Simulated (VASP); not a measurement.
# SrSiGe (P-6m2) in VASP: a series of runs, part 2 of 2

VASP 6.6.1. Earlier steps stand in the parts before.

## (3) Single point, PBEsol

Input file INCAR:

```
SYSTEM = SrSiGe
PREC = Accurate ; ENCUT = 520
EDIFF = 1E-6 ; ISMEAR = 1
SIGMA = 0.3 ; LREAL = .False.
LASPH = .True. ; NELM = 100
ALGO = Normal ; ISIF = 2
LWAVE = .False. ; LCHARG = .True.
GGA = PS ; LELF = .True.
LVHAR = .True. ; NBANDS = 21
```

Input file KPOINTS:

```
Automatic mesh
0
Gamma
  8 8 7
  0 0 0
```

Input file POSCAR:

```
SrSiGe
1.0
    4.3342355800      0.0000000000      0.0000000000
   -2.1671177900      3.7535581200      0.0000000000
    0.0000000000      0.0000000000      4.5315480000
Sr Si Ge
1 1 1
Direct
    0.6666666667      0.3333333333      0.0000000000
    0.3333333333      0.6666666667      0.5000000000
    0.0000000000      0.0000000000      0.5000000000
```

Potentials or basis: VASP PAW PBE potentials, release 64 (Sr_sv, Si, Ge_d).

Launch:

```
$ cat potpaw_PBE.64/Sr_sv/POTCAR potpaw_PBE.64/Si/POTCAR potpaw_PBE.64/Ge_d/POTCAR > POTCAR
$ mpirun -np 1 vasp_std > vasp.out
```

Wall time 79 s (1 thread of AMD EPYC 7R43 (Zen 3), shared host); peak memory 0.19 GiB.

The run converged. Its results:

| Item | Value |
| --- | --- |
| Free energy | -13.7103 eV |
| Pressure | -2.2 GPa |
| Band gap on the k mesh | none (metal or under the smearing width) |

Stress tensor (GPa, compression positive):
```
-2.41  0.00  0.00
 0.00 -2.41  0.00
 0.00  0.00 -1.74
```

Levels at points of the mesh, in eV from the Fermi level:
| k point | band 11 | band 12 | band 13 | band 14 | band 15 | band 16 | band 17 | band 18 |
| --- | --- | --- | --- | --- | --- | --- | --- | --- |
| (0.00, 0.00, 0.00) | -2.31 | -2.31 | -2.26 | -1.98 | 0.04 | 1.78 | 1.78 | 3.73 |
| (0.50, 0.00, 0.00) | -7.82 | -3.14 | -1.65 | -1.46 | 0.92 | 2.62 | 3.23 | 3.50 |

Caveat: the PAW data sets were made with another functional, which shifts forces and pressure a little.

## (4) Single point, PBEsol

Input file INCAR:

```
ALGO = Normal
EDIFF = 1E-6
ENCUT = 520
GGA = PS
ISIF = 2
ISMEAR = 1
LASPH = True
LCHARG = False
LREAL = False
LWAVE = False
NBANDS = 21
NELM = 100
PREC = Accurate
SIGMA = 0.2
```

Input file KPOINTS:

```
k-points
0
Gamma
  8 8 7
```

POSCAR is that of step 3.

Launch:

```
$ cat potpaw_PBE.64/Sr_sv/POTCAR potpaw_PBE.64/Si/POTCAR potpaw_PBE.64/Ge_d/POTCAR > POTCAR
$ mpirun -np 1 vasp_std > vasp.out
```

Run time: 78 s. Hardware: 1 thread of AMD EPYC 7R43 (Zen 3), shared host; peak memory 0.18 GiB.

It converged, with:

```yaml
Free_energy: -13.7118 eV
Pressure: -2.2 GPa
Band_gap_on_the_k_mesh: none (metal or under the smearing width)
```

Stress tensor (GPa, compression positive):
```
-2.41  0.00  0.00
 0.00 -2.41  0.00
 0.00  0.00 -1.82
```

Levels at points of the mesh, in eV from the Fermi level:
```tsv
k point	band 10	band 11	band 12	band 13	band 14	band 15	band 16	band 17	band 18	band 19
(0.00, 0.00, 0.00)	-11.18	-2.32	-2.32	-2.27	-1.99	0.03	1.78	1.78	3.72	4.23
(0.50, 0.00, 0.00)	-9.31	-7.83	-3.15	-1.66	-1.46	0.91	2.61	3.22	3.49	4.68
```

Caveat: the PAW data sets were made with another functional, which shifts forces and pressure a little.

## (5) Single point, PBEsol

Input file INCAR:

```
  PREC = Accurate
  ENCUT = 520
  EDIFF = 1E-6
  ISMEAR = 1
  SIGMA = 0.1
  LREAL = F
  LASPH = T
  NELM = 60
  ALGO = Normal
  ISIF = 2
  LWAVE = F
  LCHARG = T
  GGA = PS
  LELF = T
  LVHAR = T
  NBANDS = 21
```

Input file KPOINTS:

```
Automatic mesh
0
Gamma
  8 8 7
```

POSCAR is that of step 4.

Potentials or basis: VASP PAW PBE potentials, release 64 (Sr_sv, Si, Ge_d).

Launch:

```
$ cat potpaw_PBE.64/Sr_sv/POTCAR potpaw_PBE.64/Si/POTCAR potpaw_PBE.64/Ge_d/POTCAR > POTCAR
$ mpirun -np 1 vasp_std > vasp.out
```

OUTCAR:

```text
PREC = Accurate
   ENCUT = 520
   EDIFF = 1E-6
   ISMEAR = 1
   LREAL = F
   LASPH = T
   NELM = 60
   ISIF = 2
   GGA = PS

 ion  position               nearest neighbor table
   1  0.667  0.333  0.000-   3 3.38   3 3.38   2 3.38   2 3.38   3 3.38   3 3.38   2 3.38   2 3.38
                             2 3.38   2 3.38   3 3.38   3 3.38
   2  0.333  0.667  0.500-   3 2.50   3 2.50   3 2.50   1 3.38   1 3.38   1 3.38   1 3.38   1 3.38
                             1 3.38
   3  0.000  0.000  0.500-   2 2.50   2 2.50   2 2.50   1 3.38   1 3.38   1 3.38   1 3.38   1 3.38
                             1 3.38

  LATTYP: Found a hexagonal cell.
[... 767 lines left out ...]
     21      10.3207      0.00000

 [... further k-points ...]
[... 5 lines left out ...]
  --------------------------------------------------------------------------------------
  -------------------------------------------------------------------------------------
  Total       -1.1078232     -1.1078232     -0.8539834      0.0000000      0.0000000      0.0000000
  in kB      -24.0756927    -24.0756928    -18.5591371      0.0000000      0.0000000      0.0000000
  external PRESSURE =     -22.2368409 kB  Pullay stress =       0.0000000 kB

 VOLUME and BASIS-vectors are now :
 -----------------------------------------------------------------------------
  energy-cutoff  :      520.00
  volume of cell :       73.72
      direct lattice vectors                 reciprocal lattice vectors
     4.334235580  0.000000000  0.000000000     0.230721192  0.133206942  0.000000000
    -2.167117790  3.753558120  0.000000000     0.000000000  0.266413885  0.000000000
     0.000000000  0.000000000  4.531548000     0.000000000  0.000000000  0.220675142

 POSITION                                       TOTAL-FORCE (eV/Angst)
 -----------------------------------------------------------------------------------
      2.16712      1.25119      0.00000         0.000000     -0.000000      0.000000
     -0.00000      2.50237      2.26577        -0.000000      0.000000      0.000000
      0.00000      0.00000      2.26577         0.000000     -0.000000      0.000000
 -----------------------------------------------------------------------------------
    total drift:                                0.000002     -0.000001      0.000000

  FREE ENERGIE OF THE ION-ELECTRON SYSTEM (eV)
  ---------------------------------------------------
  free  energy   TOTEN  =       -13.7118318971 eV

  energy  without entropy=      -13.7112125293  energy(sigma->0) =      -13.71162544
```

It took 78 s on 1 thread of AMD EPYC 7R43 (Zen 3), shared host; peak memory 0.19 GiB.

Results:

* Free energy: -13.7118 eV
* Pressure: -2.2 GPa
* Band gap on the k mesh: none (metal or under the smearing width)

Stress tensor (GPa, compression positive):
```
-2.41  0.00  0.00
 0.00 -2.41  0.00
 0.00  0.00 -1.86
```

Caveat: the PAW data sets were made with another functional, which shifts forces and pressure a little.

## (6) The runs side by side

| smearing | gap on the mesh (eV) | pressure (GPa) |
| --- | --- | --- |
| methfessel-paxton 0.5 eV | none | -2.0 |
| methfessel-paxton 0.3 eV | none | -2.2 |
| methfessel-paxton 0.2 eV | none | -2.2 |
| methfessel-paxton 0.1 eV | none | -2.2 |

Alike in all rows: task single point; level PBEsol; potentials or basis VASP PAW PBE potentials, release 64 (Sr_sv, Si, Ge_d); no spin polarisation; cell as given; k mesh 8 × 8 × 7; cutoff (eV) 520.

Every run on the cell as given and a fine mesh finds a metal.

Caveats: the PAW data sets were made with another functional, which shifts forces and pressure a little.

Total energies depend on the potentials used, so only differences within one code and one set of settings carry meaning.
